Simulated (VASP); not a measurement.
# BiTeBr (P3m1) in VASP: settings compared

The runs below take BiTeBr through band structure, with HSE06, HSE03, PBE0, r2SCAN-EpsX.

Everything below comes from runs of VASP 6.6.1. Logs are shortened: lines on timing, memory, paths and dates and some standing lists are left out, and cuts for length are marked.

**The experiment to reproduce.**

“Strongly spin-orbit coupled two-dimensional electron gas emerging near the surface of polar semiconductors”, 2012, arxiv:1212.1552 quotes, for a bulk crystal of BiTeBr: band gap 0.6 eV (optical).

How close the calculation comes is told below.

## Step 1: Starting point

It takes space group P3m1 (No. 156, trigonal). Conventional cell: a = 4.310 Å, b = 4.310 Å, c = 6.808 Å, α = 90.00°, β = 90.00°, γ = 120.00°. Bi (site symmetry 3m) is surrounded by 3 Te at 3.03 Å and 3 Br at 3.11 Å. Te (site symmetry 3m) is surrounded by 3 Bi at 3.03 Å. Br (site symmetry 3m) has 3 Bi at 3.11 Å as nearest neighbours.

The cell is a database's computed one.

## Step 2: Band structure, HSE06

Input file POSCAR:

```
BiTeBr
1.0
    4.3096251506      0.0000000000      0.0000000000
   -2.1548125753      3.7322448612      0.0000000000
    0.0000000000      0.0000000000      6.8077732200
Bi Te Br
1 1 1
Direct
    0.0000000000      0.0000000000      0.0061479500
    0.3333333333      0.6666666667      0.2609319900
    0.6666666667      0.3333333333      0.7329200600
```

Input file INCAR.step1:

```
  PREC = Accurate
  ENCUT = 520
  EDIFF = 1E-5
  ISMEAR = 0
  SIGMA = 0.02
  LREAL = F
  LASPH = T
  NELM = 60
  ALGO = Normal
  ISIF = 2
  LWAVE = T
  LCHARG = F
  NBANDS = 21
  GGA = PE
  KPAR = 4
```

Input file INCAR.step2:

```
  PREC = Accurate
  ENCUT = 520
  EDIFF = 1E-7
  ISMEAR = 0
  SIGMA = 0.02
  LREAL = F
  LASPH = T
  NELM = 60
  ALGO = Normal
  ISIF = 2
  LWAVE = F
  LCHARG = F
  GGA = PE
  LHFCALC = T
  HFSCREEN = 0.2
  PRECFOCK = Fast
  NBANDS = 21
  ISTART = 1
  KPAR = 4
```

Input file KPOINTS:

```
Automatic mesh
0
Gamma
  6 6 4
```

Input file KPOINTS_OPT:

```
path GMKGALHA,LM,KH
12
line-mode
reciprocal
 0.0000000000  0.0000000000  0.0000000000  G
 0.5000000000  0.0000000000  0.0000000000  M

 0.5000000000  0.0000000000  0.0000000000  M
 0.3333333333  0.3333333333  0.0000000000  K

 0.3333333333  0.3333333333  0.0000000000  K
 0.0000000000  0.0000000000  0.0000000000  G

 0.0000000000  0.0000000000  0.0000000000  G
 0.0000000000  0.0000000000  0.5000000000  A

 0.0000000000  0.0000000000  0.5000000000  A
 0.5000000000  0.0000000000  0.5000000000  L

 0.5000000000  0.0000000000  0.5000000000  L
 0.3333333333  0.3333333333  0.5000000000  H

 0.3333333333  0.3333333333  0.5000000000  H
 0.0000000000  0.0000000000  0.5000000000  A

 0.5000000000  0.0000000000  0.5000000000  L
 0.5000000000  0.0000000000  0.0000000000  M

 0.3333333333  0.3333333333  0.0000000000  K
 0.3333333333  0.3333333333  0.5000000000  H
```

Potentials or basis: VASP PAW PBE potentials, release 64 (Bi_d, Te, Br).

Command:

```console
$ cat potpaw_PBE.64/Bi_d/POTCAR potpaw_PBE.64/Te/POTCAR potpaw_PBE.64/Br/POTCAR > POTCAR
$ cp INCAR.step1 INCAR
$ mpirun -np 4 vasp_std > vasp.out
$ cp INCAR.step2 INCAR
$ mpirun -np 4 vasp_std > vasp.out
```

OUTCAR:

```text
PREC = Accurate
   ENCUT = 520
   EDIFF = 1E-7
   ISMEAR = 0
   LREAL = F
   LASPH = T
   NELM = 60
   ISIF = 2
   GGA = PE
   LHFCALC = T
   HFSCREEN = 0.2
   PRECFOCK = Fast
   ISTART = 1

 ion  position               nearest neighbor table
   1  0.000  0.000  0.006-   2 3.03   2 3.03   2 3.03   3 3.11   3 3.11   3 3.11
   2  0.333  0.667  0.261-   1 3.03   1 3.03   1 3.03
   3  0.667  0.333  0.733-   1 3.11   1 3.11   1 3.11

  LATTYP: Found a hexagonal cell.
 ALAT       =     4.3096251506
 C/A-ratio  =     1.5796671363

  Lattice vectors:

 A1 = (   4.3096251506,   0.0000000000,   0.0000000000)
 A2 = (  -2.1548125753,   3.7322448612,   0.0000000000)
 A3 = (   0.0000000000,   0.0000000000,   6.8077732200)

Analysis of symmetry for initial positions (statically):
=====================================================================
 Subroutine PRICEL returns:
 Original cell was already a primitive cell.

 Routine SETGRP: Setting up the symmetry group for a
 hexagonal supercell.

 Subroutine GETGRP returns: Found  6 space group operations
 (whereof  6 operations were pure point group operations)
 out of a pool of 24 trial point group operations.

The static configuration has the point symmetry C_3v.

Analysis of symmetry for dynamics (positions and initial velocities):
=====================================================================
 Subroutine PRICEL returns:
 Original cell was already a primitive cell.

 Routine SETGRP: Setting up the symmetry group for a
 hexagonal supercell.

 Subroutine GETGRP returns: Found  6 space group operations
 (whereof  6 operations were pure point group operations)
 out of a pool of 24 trial point group operations.

The dynamic configuration has the point symmetry C_3v.

 Subroutine INISYM returns: Found  6 space group operations
 (whereof  6 operations are pure point group operations),
 and found     1 'primitive' translations

----------------------------------------------------------------------------------------

                                     Primitive cell

[... 90 lines left out ...]
   NELM   =     60;   NELMIN=  2; NELMDL=  0     # of ELM steps
   EDIFF  = 0.1E-06   stopping-criterion for ELM
   LREAL  =      F    real-space projection
   EDIFFG = 0.1E-05   stopping-criterion for IOM
   NSW    =      0    number of steps for IOM
   IBRION =     -1    ionic relax: 0-MD 1-quasi-New 2-CG
   NFREE  =      0    steps in history (QN), initial steepest desc. (CG)
   ISIF   =      2    stress and relaxation
   ISYM   =      3    0-nonsym 1-usesym 2-fastsym
   POTIM  = 0.5000    time-step for ionic-motion
   TEBEG  =    0.0;   TEEND  =   0.0 temperature during run
   PSTRESS=    0.0 pullay stress
   NELECT =      28.0000    total number of electrons
   NUPDOWN=      -1.0000    fix difference up-down
   EMIN   =  10.00;   EMAX   =-10.00  energy-range for DOS
   EFERMI =   0.00;   METHOD = LEGACY
   ISMEAR =     0;   SIGMA  =   0.02  broadening in eV -4-tet -1-fermi 0-gaus
   EFERMI_NEDOS =   21; number of points for ismear=-14 and -15
   IALGO  =     38    algorithm
   IMIX   =      1    mixing-type and parameters
     AMIX     =   0.40;   BMIX     =  1.00
     AMIX_MAG =   1.60;   BMIX_MAG =  1.00
  volume/ion in A,a.u.               =      36.50       246.31
  Fermi-wavevector in a.u.,A,eV,Ry     =   1.039097  1.963608 14.690507  1.079722
  Thomas-Fermi vector in A             =   2.173611
   LORBIT       =      0    0 simple, 1 ext, 2 COOP (PROOUT), +10 PAW based schemes
   GGA     = PE    functional components
   LHFCALC =     T    Hartree Fock is set to
   PRECFOCK=fast      Normal, Fast or Accurate (Low or Medium for compatibility)
   ENCUT4O =  -1.0   cutoff for four orbital integrals eV
   NKREDX  =     1    reduce k-point grid by
   NKREDY  =     1    reduce k-point grid by
   NKREDZ  =     1    reduce k-point grid by
   AEXX    =    0.2500 exact exchange contribution
   HFSCREEN=    0.2000 screening length (either q_TF or 0.3 A-1)
   HFSCREENC=   0.2000 screening length for correlation (either q_TF or 0.3 A-1)
   ENCUTFOCK=  -1.0 apply spherical cutoff to Coloumb kernel
   IVDW    =     0    specifies the selected vdW correction
   LEPSILON=     F    determine dielectric tensor
   LRPA    =     F    only Hartree local field effects (RPA)
 non-spin polarized calculation
 Gauss-broadening in eV      SIGMA  =   0.02
  energy-cutoff  :      520.00
  volume of cell :      109.50
 maximum number of plane-waves:      2967
  NGX = 18; NGY = 18; NGZ = 28

 number of electron      27.9999993 magnetization

 Free energy of the ion-electron system (eV)
  ---------------------------------------------------
  ext. energy  EPLUGINS =         0.00000000
  ---------------------------------------------------
  free energy    TOTEN  =       -12.45809817 eV

  energy without entropy =      -12.45809817  energy(sigma->0) =      -12.45809817

 E-fermi :   2.7243     XC(G=0):  -7.0696

 val. band max:        2.6127360969   @ k =   0.0000   0.0000   0.5000
 cond. band min:       4.4314478310   @ k =   0.0000   0.0000   0.5000
 fundamental gap:      1.8187117342
 Fermi energy:         2.7242574336

 k-point     1 :       0.0000    0.0000    0.0000
  band No.  band energies     occupation
      1     -21.9426      2.00000
      2     -21.9426      2.00000
      3     -21.9283      2.00000
      4     -21.9242      2.00000
      5     -21.9242      2.00000
      6     -13.1477      2.00000
[... 565 lines left out ...]
     20      11.1891      0.00000
     21      11.6938      0.00000

------------------------ aborting loop because EDIFF is reached ----------------------------------------

  FORCE on cell =-STRESS in cart. coord.  units (eV):
  Direction    XX          YY          ZZ          XY          YZ          ZX
  --------------------------------------------------------------------------------------
  -------------------------------------------------------------------------------------
  Total       -0.2597650     -0.2597650     -0.2649888      0.0000000      0.0000000      0.0000000
  in kB       -3.8008133     -3.8008133     -3.8772456      0.0000000      0.0000000      0.0000000
  external PRESSURE =      -3.8262907 kB  Pullay stress =       0.0000000 kB

 VOLUME and BASIS-vectors are now :
 -----------------------------------------------------------------------------
  energy-cutoff  :      520.00
  volume of cell :      109.50
      direct lattice vectors                 reciprocal lattice vectors
     4.309625151  0.000000000  0.000000000     0.232038742  0.133967630  0.000000000
    -2.154812575  3.732244861  0.000000000     0.000000000  0.267935261  0.000000000
     0.000000000  0.000000000  6.807773220     0.000000000  0.000000000  0.146890910

 POSITION                                       TOTAL-FORCE (eV/Angst)
 -----------------------------------------------------------------------------------
      0.00000      0.00000      0.04185         0.000000      0.000000      0.115554
     -0.00000      2.48816      1.77637        -0.000000      0.000000     -0.208255
      2.15481      1.24408      4.98955        -0.000000     -0.000000      0.092701
 -----------------------------------------------------------------------------------
    total drift:                                0.000000     -0.000001      0.000891

  FREE ENERGIE OF THE ION-ELECTRON SYSTEM (eV)
  ---------------------------------------------------
  free  energy   TOTEN  =       -12.4580981678 eV

  energy  without entropy=      -12.4580981678  energy(sigma->0) =      -12.45809817
```

OSZICAR.step1:

```text
N       E                     dE             d eps       ncg     rms          rms(c)
DAV:   1     0.230873503744E+03    0.23087E+03   -0.12801E+04  1008   0.124E+03
DAV:   2     0.111318318153E+02   -0.21974E+03   -0.21091E+03  1161   0.309E+02
DAV:   3    -0.983012731334E+01   -0.20962E+02   -0.20766E+02  1256   0.104E+02
DAV:   4    -0.104699917342E+02   -0.63986E+00   -0.63933E+00  1193   0.214E+01
DAV:   5    -0.104964024836E+02   -0.26411E-01   -0.26410E-01  1526   0.412E+00    0.497E+00
DAV:   6    -0.101741856366E+02    0.32222E+00   -0.98484E-01  1191   0.542E+00    0.349E+00
DAV:   7    -0.101752353621E+02   -0.10497E-02   -0.24913E-01  1211   0.222E+00    0.140E+00
DAV:   8    -0.101766523083E+02   -0.14169E-02   -0.17525E-02  1148   0.902E-01    0.518E-01
DAV:   9    -0.101775490069E+02   -0.89670E-03   -0.32016E-03  1203   0.392E-01    0.103E-01
DAV:  10    -0.101775998105E+02   -0.50804E-04   -0.26041E-04  1455   0.932E-02    0.662E-02
DAV:  11    -0.101776619112E+02   -0.62101E-04   -0.10660E-04  1113   0.539E-02    0.205E-02
DAV:  12    -0.101776623847E+02   -0.47350E-06   -0.38673E-06   834   0.157E-02
   1 F= -.10177662E+02 E0= -.10177662E+02  d E =-.749789E-31
```

It took 86 min on 4 MPI ranks of Intel Xeon Platinum 8488C (Sapphire Rapids), shared host; peak memory 0.55 GiB.

Results:

```yaml
Free_energy: -12.4581 eV
Pressure: -0.4 GPa
Largest_force: 0.208 eV/Å
Band_gap_on_the_k_mesh: 1.82 eV, direct
Band_gap_along_the_path: 1.78 eV, indirect (least direct gap 1.82 eV)
```

Forces in eV/Å, atoms in the order of the input:
```
Bi   0.000  0.000  0.116
Te   0.000  0.000 -0.208
Br   0.000  0.000  0.093
```

Levels at the corners of the path, in eV from the valence-band top:
| point | band 11 | band 12 | band 13 | band 14 | band 15 | band 16 | band 17 | band 18 |
| --- | --- | --- | --- | --- | --- | --- | --- | --- |
| Γ | -2.15 | -0.77 | -0.67 | -0.67 | 2.15 | 3.01 | 3.01 | 7.05 |
| M | -3.11 | -2.19 | -1.15 | -0.73 | 2.57 | 3.71 | 4.73 | 5.55 |
| M | -3.11 | -2.19 | -1.15 | -0.73 | 2.57 | 3.71 | 4.73 | 5.55 |
| K | -3.54 | -2.34 | -1.90 | -1.18 | 3.98 | 4.70 | 4.74 | 7.28 |
| K | -3.54 | -2.34 | -1.90 | -1.18 | 3.98 | 4.70 | 4.74 | 7.28 |
| Γ | -2.15 | -0.77 | -0.67 | -0.67 | 2.15 | 3.01 | 3.01 | 7.05 |
| Γ | -2.15 | -0.77 | -0.67 | -0.67 | 2.15 | 3.01 | 3.01 | 7.05 |
| A | -2.17 | -0.59 | -0.59 | -0.04 | 1.78 | 2.82 | 2.82 | 7.05 |
| A | -2.17 | -0.59 | -0.59 | -0.04 | 1.78 | 2.82 | 2.82 | 7.05 |
| L | -2.93 | -1.64 | -1.46 | -1.30 | 3.18 | 3.57 | 4.16 | 6.28 |
| L | -2.93 | -1.64 | -1.46 | -1.30 | 3.18 | 3.57 | 4.16 | 6.28 |
| H | -3.85 | -1.48 | -1.03 | -0.59 | 2.89 | 3.84 | 4.25 | 7.97 |
| H | -3.85 | -1.48 | -1.03 | -0.59 | 2.89 | 3.84 | 4.25 | 7.97 |
| A | -2.17 | -0.59 | -0.59 | -0.04 | 1.78 | 2.82 | 2.82 | 7.05 |
| L | -2.93 | -1.64 | -1.46 | -1.30 | 3.18 | 3.57 | 4.16 | 6.28 |
| M | -3.11 | -2.19 | -1.15 | -0.73 | 2.57 | 3.71 | 4.73 | 5.55 |
| K | -3.54 | -2.34 | -1.90 | -1.18 | 3.98 | 4.70 | 4.74 | 7.28 |
| H | -3.85 | -1.48 | -1.03 | -0.59 | 2.89 | 3.84 | 4.25 | 7.97 |

Caveat: the PAW data sets were made with another functional, which shifts forces and pressure a little; spin-orbit coupling is left out, which as a rule narrows the gap of such compounds by several tenths of an eV; this functional lacks dispersion, which binds the layers, so the pressure and a relaxed spacing across them are unreliable.

## Step 3: Band structure, HSE03

POSCAR is that of step 2.

INCAR.step1 is that of step 2.

Edit INCAR.step2 of step 2 so:

```diff
@@ -14,3 +14,3 @@
   LHFCALC = T
-  HFSCREEN = 0.2
+  HFSCREEN = 0.3
   PRECFOCK = Fast
```

KPOINTS is that of step 2.

KPOINTS_OPT is that of step 2.

Potentials or basis: VASP PAW PBE potentials, release 64 (Bi_d, Te, Br).

Command:

```console
$ cat potpaw_PBE.64/Bi_d/POTCAR potpaw_PBE.64/Te/POTCAR potpaw_PBE.64/Br/POTCAR > POTCAR
$ cp INCAR.step1 INCAR
$ mpirun -np 4 vasp_std > vasp.out
$ cp INCAR.step2 INCAR
$ mpirun -np 4 vasp_std > vasp.out
```

Run time: 1.6 h. Hardware: 4 MPI ranks of Intel Xeon Platinum 8488C (Sapphire Rapids), shared host; peak memory 0.55 GiB.

It converged, with:

| Property | Result |
| --- | --- |
| Free energy | -11.9663 eV |
| Pressure | -0.2 GPa |
| Largest force | 0.168 eV/Å |
| Band gap on the k mesh | 1.67 eV, direct |
| Band gap along the path | 1.62 eV, indirect (least direct gap 1.67 eV) |

Forces on the atoms (eV/Å):
```
Bi   0.000  0.000  0.092
Te   0.000  0.000 -0.168
Br   0.000  0.000  0.076
```

Levels at the corners of the path, in eV from the valence-band top:
| point | band 10 | band 11 | band 12 | band 13 | band 14 | band 15 | band 16 | band 17 | band 18 | band 19 |
| --- | --- | --- | --- | --- | --- | --- | --- | --- | --- | --- |
| Γ | -2.10 | -2.10 | -0.76 | -0.66 | -0.66 | 1.99 | 2.84 | 2.84 | 6.87 | 7.89 |
| M | -3.38 | -3.04 | -2.14 | -1.12 | -0.71 | 2.40 | 3.53 | 4.53 | 5.37 | 8.98 |
| M | -3.38 | -3.04 | -2.14 | -1.12 | -0.71 | 2.40 | 3.53 | 4.53 | 5.37 | 8.98 |
| K | -3.49 | -3.47 | -2.29 | -1.86 | -1.15 | 3.79 | 4.51 | 4.54 | 7.08 | 7.76 |
| K | -3.49 | -3.47 | -2.29 | -1.86 | -1.15 | 3.79 | 4.51 | 4.54 | 7.08 | 7.76 |
| Γ | -2.10 | -2.10 | -0.76 | -0.66 | -0.66 | 1.99 | 2.84 | 2.84 | 6.87 | 7.89 |
| Γ | -2.10 | -2.10 | -0.76 | -0.66 | -0.66 | 1.99 | 2.84 | 2.84 | 6.87 | 7.89 |
| A | -2.11 | -2.11 | -0.58 | -0.58 | -0.04 | 1.62 | 2.66 | 2.66 | 6.85 | 7.97 |
| A | -2.11 | -2.11 | -0.58 | -0.58 | -0.04 | 1.62 | 2.66 | 2.66 | 6.85 | 7.97 |
| L | -2.89 | -2.86 | -1.60 | -1.43 | -1.27 | 3.01 | 3.39 | 3.97 | 6.09 | 8.16 |
| L | -2.89 | -2.86 | -1.60 | -1.43 | -1.27 | 3.01 | 3.39 | 3.97 | 6.09 | 8.16 |
| H | -3.91 | -3.77 | -1.45 | -1.00 | -0.57 | 2.72 | 3.65 | 4.06 | 7.76 | 8.09 |
| H | -3.91 | -3.77 | -1.45 | -1.00 | -0.57 | 2.72 | 3.65 | 4.06 | 7.76 | 8.09 |
| A | -2.11 | -2.11 | -0.58 | -0.58 | -0.04 | 1.62 | 2.66 | 2.66 | 6.85 | 7.97 |
| L | -2.89 | -2.86 | -1.60 | -1.43 | -1.27 | 3.01 | 3.39 | 3.97 | 6.09 | 8.16 |
| M | -3.38 | -3.04 | -2.14 | -1.12 | -0.71 | 2.40 | 3.53 | 4.53 | 5.37 | 8.98 |
| K | -3.49 | -3.47 | -2.29 | -1.86 | -1.15 | 3.79 | 4.51 | 4.54 | 7.08 | 7.76 |
| H | -3.91 | -3.77 | -1.45 | -1.00 | -0.57 | 2.72 | 3.65 | 4.06 | 7.76 | 8.09 |

Caveat: the PAW data sets were made with another functional, which shifts forces and pressure a little; spin-orbit coupling is left out, which as a rule narrows the gap of such compounds by several tenths of an eV.

[end of part 1 of 3]
